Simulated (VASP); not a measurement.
# TcNi (P-6m2) in VASP: further runs

The runs below take TcNi through single point, with PBEsol.

Program: VASP 6.6.1. These are calculated values, not measurements. Logs are shortened: lines on timing, memory, paths and dates and some standing lists are left out, and cuts for length are marked.

### Step 1. Starting point

Symmetry: P-6m2, No. 187, hexagonal system. The conventional cell has a = 2.654 Å, b = 2.654 Å, c = 4.201 Å, α = 90.00°, β = 90.00°, γ = 120.00°. Ni (site symmetry -6m2) has 6 Tc at 2.60 Å and 6 Ni at 2.65 Å as nearest neighbours. Tc (site symmetry -6m2) has 6 Ni at 2.60 Å and 6 Tc at 2.65 Å as nearest neighbours.

The cell comes from a database or a generator and needn't be the stable form of this composition.

### Step 2. Single point, PBEsol, collinear spin, twin_end start

Contents of INCAR:

```
ALGO = Normal
EDIFF = 1E-6
ENCUT = 520
GGA = PS
ISIF = 2
ISMEAR = 1
ISPIN = 2
LASPH = True
LCHARG = False
LMAXMIX = 4
LORBIT = 11
LREAL = False
LWAVE = False
MAGMOM = 0.7 0.53
NBANDS = 22
NELM = 150
NUPDOWN = 1.2
PREC = Accurate
SIGMA = 0.05
```

Contents of KPOINTS:

```
k-points
0
Gamma
  10 10 6
```

Contents of POSCAR:

```
TcNi
1.0
    2.6541640000      0.0000000000      0.0000000000
   -1.3270820000      2.2985730000      0.0000000000
    0.0000000000      0.0000000000      4.2009230000
Ni Tc
1 1
Direct
    0.0000000000      0.0000000000      0.5000000000
    0.6666666667      0.3333333333      0.0000000000
```

Potentials or basis: VASP PAW PBE potentials, release 64 (Ni, Tc_pv).

On the command line:

```sh
cat potpaw_PBE.64/Ni/POTCAR potpaw_PBE.64/Tc_pv/POTCAR > POTCAR
mpirun -np 1 vasp_std > vasp.out
```

OUTCAR:

```text
EDIFF = 1E-6
   ENCUT = 520
   GGA = PS
   ISIF = 2
   ISMEAR = 1
   ISPIN = 2
   LASPH = True
   LORBIT = 11
   LREAL = False
   NELM = 150
   NUPDOWN = 1.2
   PREC = Accurate

 ion  position               nearest neighbor table
   1  0.000  0.000  0.500-   2 2.60   2 2.60   2 2.60   2 2.60   2 2.60   2 2.60
   2  0.667  0.333  0.000-   1 2.60   1 2.60   1 2.60   1 2.60   1 2.60   1 2.60

  LATTYP: Found a hexagonal cell.
 ALAT       =     2.6541640000
 C/A-ratio  =     1.5827669277

  Lattice vectors:

 A1 = (   2.6541640000,   0.0000000000,   0.0000000000)
 A2 = (  -1.3270820000,   2.2985730000,   0.0000000000)
 A3 = (   0.0000000000,   0.0000000000,   4.2009230000)

Analysis of symmetry for initial positions (statically):
=====================================================================
 Subroutine PRICEL returns:
 Original cell was already a primitive cell.

 Routine SETGRP: Setting up the symmetry group for a
 hexagonal supercell.

 Subroutine GETGRP returns: Found 12 space group operations
 (whereof 12 operations were pure point group operations)
 out of a pool of 24 trial point group operations.

The static configuration has the point symmetry D_3h.

Analysis of symmetry for dynamics (positions and initial velocities):
=====================================================================
 Subroutine PRICEL returns:
 Original cell was already a primitive cell.

 Routine SETGRP: Setting up the symmetry group for a
 hexagonal supercell.

 Subroutine GETGRP returns: Found 12 space group operations
 (whereof 12 operations were pure point group operations)
 out of a pool of 24 trial point group operations.

The dynamic configuration has the point symmetry D_3h.

Analysis of structural, dynamic, and magnetic symmetry:
=====================================================================
 Subroutine PRICEL returns:
 Original cell was already a primitive cell.

 Routine SETGRP: Setting up the symmetry group for a
 hexagonal supercell.

 Subroutine GETGRP returns: Found 12 space group operations
 (whereof 12 operations were pure point group operations)
 out of a pool of 24 trial point group operations.

The overall configuration has the point symmetry D_3h.

 Subroutine INISYM returns: Found 12 space group operations
 (whereof 12 operations are pure point group operations),
 and found     1 'primitive' translations

----------------------------------------------------------------------------------------

                                     Primitive cell

  volume of cell :      25.6289

  direct lattice vectors                    reciprocal lattice vectors
     2.654164000  0.000000000  0.000000000     0.376766470  0.217526265  0.000000000
    -1.327082000  2.298573000  0.000000000     0.000000000  0.435052530  0.000000000
     0.000000000  0.000000000  4.200923000     0.000000000  0.000000000  0.238042925

  length of vectors
     2.654164000  2.654163610  4.200923000     0.435052467  0.435052530  0.238042925

  position of ions in fractional coordinates (direct lattice)
     0.000000000  0.000000000  0.500000000
     0.666666667  0.333333333  0.000000000

  ion indices of the primitive-cell ions
   primitive index   ion index
                 1           1
                 2           2

----------------------------------------------------------------------------------------

 KPOINTS: k-points

Automatic generation of k-mesh.
 Grid dimensions read from file:
 generate k-points for:   10   10    6

 Generating k-lattice:

  Cartesian coordinates                     Fractional coordinates (reciprocal lattice)
     0.037676647  0.021752627  0.000000000     0.100000000 -0.000000000  0.000000000
     0.000000000  0.043505253  0.000000000     0.000000000  0.100000000  0.000000000
     0.000000000  0.000000000  0.039673821     0.000000000  0.000000000  0.166666667

  Length of vectors
     0.043505247  0.043505253  0.039673821

  Shift w.r.t. Gamma in fractional coordinates (k-lattice)
     0.000000000  0.000000000  0.000000000

 Subroutine IBZKPT returns following result:
 ===========================================

 Found     56 irreducible k-points:

 Following reciprocal coordinates:
            Coordinates               Weight
  0.000000  0.000000  0.000000      1.000000
  0.100000  0.000000  0.000000      6.000000
  0.200000  0.000000  0.000000      6.000000
  0.300000 -0.000000  0.000000      6.000000
  0.400000  0.000000  0.000000      6.000000
  0.500000 -0.000000  0.000000      3.000000
[... 16 lines left out ...]
  0.300000  0.100000  0.166667     24.000000
  0.400000  0.100000  0.166667     24.000000
 [... further k-points ...]
   k-points           NKPTS =     56   k-points in BZ     NKDIM =     56   number of bands    NBANDS=     22
   number of dos      NEDOS =    301   number of ions     NIONS =      2
   total plane-waves  NPLWV =  12800
   dimension x,y,z NGX =    20 NGY =   20 NGZ =   32
   dimension x,y,z NGXF=    40 NGYF=   40 NGZF=   64
   ions per type =               1   1
   NGX,Y,Z   is equivalent  to a cutoff of  12.53, 12.53, 12.66 a.u.
   NGXF,Y,Z  is equivalent  to a cutoff of  25.05, 25.05, 25.33 a.u.
 SYSTEM =  unknown system
   PREC   = accura    normal or accurate (medium, high low for compatibility)
   ISTART =      0    job   : 0-new  1-cont  2-samecut
   ICHARG =      2    charge: 1-file 2-atom 10-const
   ISPIN  =      2    spin polarized calculation?
   LNONCOLLINEAR =      F non collinear calculations
   LSORBIT =      F    spin-orbit coupling
   LASPH  =      T    aspherical Exc in radial PAW
   ENCUT  =  520.0 eV  38.22 Ry    6.18 a.u.   4.93  4.93  7.81*2*pi/ulx,y,z
   NELM   =    150;   NELMIN=  2; NELMDL= -5     # of ELM steps
   EDIFF  = 0.1E-05   stopping-criterion for ELM
   LREAL  =      F    real-space projection
   EDIFFG = 0.1E-04   stopping-criterion for IOM
   NSW    =      0    number of steps for IOM
   IBRION =     -1    ionic relax: 0-MD 1-quasi-New 2-CG
   NFREE  =      0    steps in history (QN), initial steepest desc. (CG)
   ISIF   =      2    stress and relaxation
   ISYM   =      2    0-nonsym 1-usesym 2-fastsym
   POTIM  = 0.5000    time-step for ionic-motion
   TEBEG  =    0.0;   TEEND  =   0.0 temperature during run
   PSTRESS=    0.0 pullay stress
   NELECT =      23.0000    total number of electrons
   NUPDOWN=       1.2000    fix difference up-down
   EMIN   =  10.00;   EMAX   =-10.00  energy-range for DOS
   EFERMI =   0.00;   METHOD = LEGACY
   ISMEAR =     1;   SIGMA  =   0.05  broadening in eV -4-tet -1-fermi 0-gaus
   EFERMI_NEDOS =   21; number of points for ismear=-14 and -15
   IALGO  =     38    algorithm
   IMIX   =      4    mixing-type and parameters
     AMIX     =   0.40;   BMIX     =  1.00
     AMIX_MAG =   1.60;   BMIX_MAG =  1.00
  volume/ion in A,a.u.               =      12.81        86.48
  Fermi-wavevector in a.u.,A,eV,Ry     =   1.579091  2.984049 33.926517  2.493529
  Thomas-Fermi vector in A             =   2.679523
   LORBIT       =     11    0 simple, 1 ext, 2 COOP (PROOUT), +10 PAW based schemes
   GGA     = PS    functional components
   LHFCALC =     F    Hartree Fock is set to
   AEXX    =    0.0000 exact exchange contribution
   IVDW    =     0    specifies the selected vdW correction
   LEPSILON=     F    determine dielectric tensor
   LRPA    =     F    only Hartree local field effects (RPA)
 spin polarized calculation
 Methfessel and Paxton  Order N= 1 SIGMA  =   0.05
  energy-cutoff  :      520.00
  volume of cell :       25.63
 maximum number of plane-waves:       703
 NGX is ok and might be reduce to    20
   NGX =  9   NGY =  9   NGZ = 15

 number of electron      22.9999994 magnetization       1.1999999

 Free energy of the ion-electron system (eV)
  ---------------------------------------------------
  ext. energy  EPLUGINS =         0.00000000
  ---------------------------------------------------
  free energy    TOTEN  =       -17.06781194 eV

  energy without entropy =      -17.06813301  energy(sigma->0) =      -17.06791896

 E-fermi :  10.6531     XC(G=0): -13.6090

 val. band max:       11.3994829937   @ k =   0.3000   0.3000   0.1667
 cond. band min:      10.6564010875   @ k =   0.2000   0.2000   0.0000
 fundamental gap:     -0.7430819062
 Fermi energy:        11.4079109138

 spin component 1

 k-point     1 :       0.0000    0.0000    0.0000
  band No.  band energies     occupation
      1     -28.2449      1.00000
      2     -27.4817      1.00000
      3     -27.4817      1.00000
      4       2.6793      1.00000
      5       5.5333      1.00000
      6       8.5934      1.00000
[... 14 lines left out ...]
     21      33.2099      0.00000
     22      34.5212      0.00000

 k-point     2 :       0.1000    0.0000    0.0000
  band No.  band energies     occupation
      1     -28.2269      1.00000
      2     -27.6072      1.00000
      3     -27.5101      1.00000
      4       3.0201      1.00000
      5       5.8154      1.00000
      6       8.3277      1.00000
[... 14 lines left out ...]
     21      32.1738      0.00000
     22      33.3395      0.00000

 k-point     3 :       0.2000    0.0000    0.0000
  band No.  band energies     occupation
      1     -28.1794      1.00000
      2     -27.9283      1.00000
      3     -27.5838      1.00000
      4       3.9421      1.00000
      5       6.3497      1.00000
      6       7.9536      1.00000
[... 14 lines left out ...]
     21      32.0669      0.00000
     22      33.4553      0.00000
[... 476 lines left out ...]
 k-point    23 :       0.3000    0.1000    0.1667
  band No.  band energies     occupation
      1     -28.4684      1.00000
      2     -28.0881      1.00000
      3     -27.7794      1.00000
      4       5.7027      1.00000
      5       6.4421      1.00000
      6       6.9711      1.00000
[... 14 lines left out ...]
     21      31.6870      0.00000
     22      33.4594      0.00000

 k-point    24 :       0.4000    0.1000    0.1667
  band No.  band energies     occupation
      1     -28.6606      1.00000
      2     -28.0542      1.00000
      3     -27.8432      1.00000
      4       5.6748      1.00000
      5       6.1625      1.00000
      6       7.1930      1.00000
[... 14 lines left out ...]
     21      29.9861      0.00000
     22      32.0761      0.00000

 [... further k-points ...]

 spin component 2

 k-point     1 :       0.0000    0.0000    0.0000
  band No.  band energies     occupation
      1     -27.8520      1.00000
      2     -27.0929      1.00000
      3     -27.0929      1.00000
      4       2.8145      1.00000
      5       5.9236      1.00000
      6       9.2722      1.00000
[... 14 lines left out ...]
     21      33.2309      0.00000
     22      34.7243      0.00000

 k-point     2 :       0.1000    0.0000    0.0000
  band No.  band energies     occupation
      1     -27.8338      1.00000
      2     -27.2185      1.00000
      3     -27.1213      1.00000
      4       3.1539      1.00000
      5       6.2165      1.00000
      6       8.8838      1.00000
[... 14 lines left out ...]
     21      32.3467      0.00000
     22      33.4371      0.00000

 k-point     3 :       0.2000    0.0000    0.0000
  band No.  band energies     occupation
      1     -27.7860      1.00000
      2     -27.5400      1.00000
      3     -27.1950      1.00000
      4       4.0783      1.00000
      5       6.7751      1.00000
      6       8.4388      1.00000
[... 14 lines left out ...]
     21      32.2542      0.00000
     22      33.6064      0.00000
[... 476 lines left out ...]
 k-point    23 :       0.3000    0.1000    0.1667
  band No.  band energies     occupation
      1     -28.0806      1.00000
      2     -27.6940      1.00000
      3     -27.3906      1.00000
      4       5.9542      1.00000
      5       6.7992      1.00000
      6       7.3171      1.00000
[... 14 lines left out ...]
     21      31.9091      0.00000
     22      33.7006      0.00000

 k-point    24 :       0.4000    0.1000    0.1667
  band No.  band energies     occupation
      1     -28.2729      1.00000
      2     -27.6597      1.00000
      3     -27.4543      1.00000
      4       6.0169      1.00000
      5       6.4977      1.00000
      6       7.5642      1.00000
[... 14 lines left out ...]
     21      30.2219      0.00000
     22      32.3146      0.00000

 [... further k-points ...]
[... 5 lines left out ...]
  --------------------------------------------------------------------------------------
  -------------------------------------------------------------------------------------
  Total       -1.4118589     -1.4118583     -0.9794751      0.0000000      0.0000000      0.0000000
  in kB      -88.2614575    -88.2614230    -61.2312585      0.0000000      0.0000000      0.0000000
  external PRESSURE =     -79.2513797 kB  Pullay stress =       0.0000000 kB

 VOLUME and BASIS-vectors are now :
 -----------------------------------------------------------------------------
  energy-cutoff  :      520.00
  volume of cell :       25.63
      direct lattice vectors                 reciprocal lattice vectors
     2.654164000  0.000000000  0.000000000     0.376766470  0.217526265  0.000000000
    -1.327082000  2.298573000  0.000000000     0.000000000  0.435052530  0.000000000
     0.000000000  0.000000000  4.200923000     0.000000000  0.000000000  0.238042925

 POSITION                                       TOTAL-FORCE (eV/Angst)
 -----------------------------------------------------------------------------------
      0.00000      0.00000      2.10046        -0.000000      0.000000      0.000000
      1.32708      0.76619      0.00000         0.000000     -0.000000      0.000000
 -----------------------------------------------------------------------------------
    total drift:                               -0.000000      0.000002      0.000000

  FREE ENERGIE OF THE ION-ELECTRON SYSTEM (eV)
  ---------------------------------------------------
  free  energy   TOTEN  =       -17.0678119371 eV

  energy  without entropy=      -17.0681330074  energy(sigma->0) =      -17.06791896

 total charge

# of ion       s       p       d       tot
------------------------------------------
    1        0.494   0.518   8.283   9.295
    2        0.485   6.488   5.112  12.084
--------------------------------------------------
tot          0.978   7.006  13.395  21.379

 magnetization (x)

# of ion       s       p       d       tot
------------------------------------------
    1        0.004   0.009   0.608   0.621
    2        0.009   0.022   0.522   0.553
--------------------------------------------------
tot          0.012   0.031   1.130   1.173
```

Wall time 29 s (1 thread of AMD EPYC 9R45 (Zen 5), shared host); peak memory 0.15 GiB.

Results:

- Free energy: -17.0678 eV
- Pressure: -7.9 GPa
- Net moment: 1.20 μB per cell
- Site moments: Ni +0.62; Tc +0.55 μB
- Valence electrons inside the program's atomic spheres: Ni 9.29; Tc 12.08

Stress tensor (GPa, compression positive):
```
-8.83  0.00  0.00
 0.00 -8.83  0.00
 0.00  0.00 -6.12
```

Caveat: the PAW data sets were made with another functional, which shifts forces and pressure a little; the total moment is fixed, so each spin has its own Fermi level.

### Step 3. Single point, PBEsol, collinear spin, twin_end start

Contents of INCAR:

```
ALGO = Fast ; EDIFF = 1E-6
ENCUT = 520 ; GGA = PS
ISIF = 2 ; ISMEAR = 1
ISPIN = 2 ; LASPH = T
LCHARG = F ; LMAXMIX = 4
LORBIT = 11 ; LREAL = F
LWAVE = F ; MAGMOM = 0.98 0.85
NBANDS = 22 ; NELM = 150
NUPDOWN = 1.8 ; PREC = Accurate
SIGMA = 0.05
```

KPOINTS is that of step 2.

POSCAR is that of step 2.

Potentials or basis: VASP PAW PBE potentials, release 64 (Ni, Tc_pv).

On the command line:

```sh
cat potpaw_PBE.64/Ni/POTCAR potpaw_PBE.64/Tc_pv/POTCAR > POTCAR
mpirun -np 1 vasp_std > vasp.out
```

OUTCAR:

```text
EDIFF = 1E-6
   ENCUT = 520
   GGA = PS
   ISIF = 2
   ISMEAR = 1
   ISPIN = 2
   LASPH = T
   LORBIT = 11
   LREAL = F
   NELM = 150
   NUPDOWN = 1.8
   PREC = Accurate

 ion  position               nearest neighbor table
   1  0.000  0.000  0.500-   2 2.60   2 2.60   2 2.60   2 2.60   2 2.60   2 2.60
   2  0.667  0.333  0.000-   1 2.60   1 2.60   1 2.60   1 2.60   1 2.60   1 2.60

  LATTYP: Found a hexagonal cell.
 ALAT       =     2.6541640000
 C/A-ratio  =     1.5827669277
[... 1420 lines left out ...]
  in kB      -49.7907426    -49.7907231    -13.6547662      0.0000000      0.0000000      0.0000000
  external PRESSURE =     -37.7454107 kB  Pullay stress =       0.0000000 kB

 VOLUME and BASIS-vectors are now :
 -----------------------------------------------------------------------------
  energy-cutoff  :      520.00
  volume of cell :       25.63
      direct lattice vectors                 reciprocal lattice vectors
     2.654164000  0.000000000  0.000000000     0.376766470  0.217526265  0.000000000
    -1.327082000  2.298573000  0.000000000     0.000000000  0.435052530  0.000000000
     0.000000000  0.000000000  4.200923000     0.000000000  0.000000000  0.238042925

 POSITION                                       TOTAL-FORCE (eV/Angst)
 -----------------------------------------------------------------------------------
      0.00000      0.00000      2.10046         0.000000     -0.000000      0.000000
      1.32708      0.76619      0.00000        -0.000000      0.000000      0.000000
 -----------------------------------------------------------------------------------
    total drift:                               -0.000000      0.000002      0.000000

  FREE ENERGIE OF THE ION-ELECTRON SYSTEM (eV)
  ---------------------------------------------------
  free  energy   TOTEN  =       -16.8068027591 eV

  energy  without entropy=      -16.8061929353  energy(sigma->0) =      -16.80659948

 total charge

# of ion       s       p       d       tot
------------------------------------------
    1        0.499   0.520   8.265   9.284
    2        0.485   6.481   5.132  12.098
--------------------------------------------------
tot          0.984   7.001  13.397  21.382

 magnetization (x)

# of ion       s       p       d       tot
------------------------------------------
    1        0.005   0.019   0.834   0.858
    2        0.014   0.037   0.841   0.892
--------------------------------------------------
tot          0.019   0.056   1.675   1.750
```

stdout:

```text
POSCAR found type information on POSCAR NiTc
 POSCAR found :  2 types and       2 ions
 scaLAPACK will be used
 -----------------------------------------------------------------------------
|                                                                             |
|                                                                             |
|     You enforced a specific xc type in the INCAR file but a different       |
|     I HOPE YOU KNOW WHAT YOU ARE DOING!                                     |
|                                                                             |
 -----------------------------------------------------------------------------

 LDA part: xc-table for (Slater+PW92), standard interpolation
 POSCAR, INCAR and KPOINTS ok, starting setup
 FFT: planning ... GRIDC
 FFT: planning ... GRID_SOFT
 FFT: planning ... GRID
 WAVECAR not read
 entering main loop
WARNING in EDDRMM: call to ZHEGV failed, returncode =   8  4     21
WARNING in EDDRMM: call to ZHEGV failed, returncode =   8  4     21
WARNING in EDDRMM: call to ZHEGV failed, returncode =   6  3     22
```

Wall time 31 s (1 thread of AMD EPYC 9R45 (Zen 5), shared host); peak memory 0.15 GiB.

Results:

* Free energy: -16.8068 eV
* Pressure: -3.8 GPa
* Net moment: 1.80 μB per cell
* Site moments: Ni +0.86; Tc +0.89 μB
* Valence electrons inside the program's atomic spheres: Ni 9.28; Tc 12.10

Caveat: the PAW data sets were made with another functional, which shifts forces and pressure a little; the total moment is fixed, so each spin has its own Fermi level.
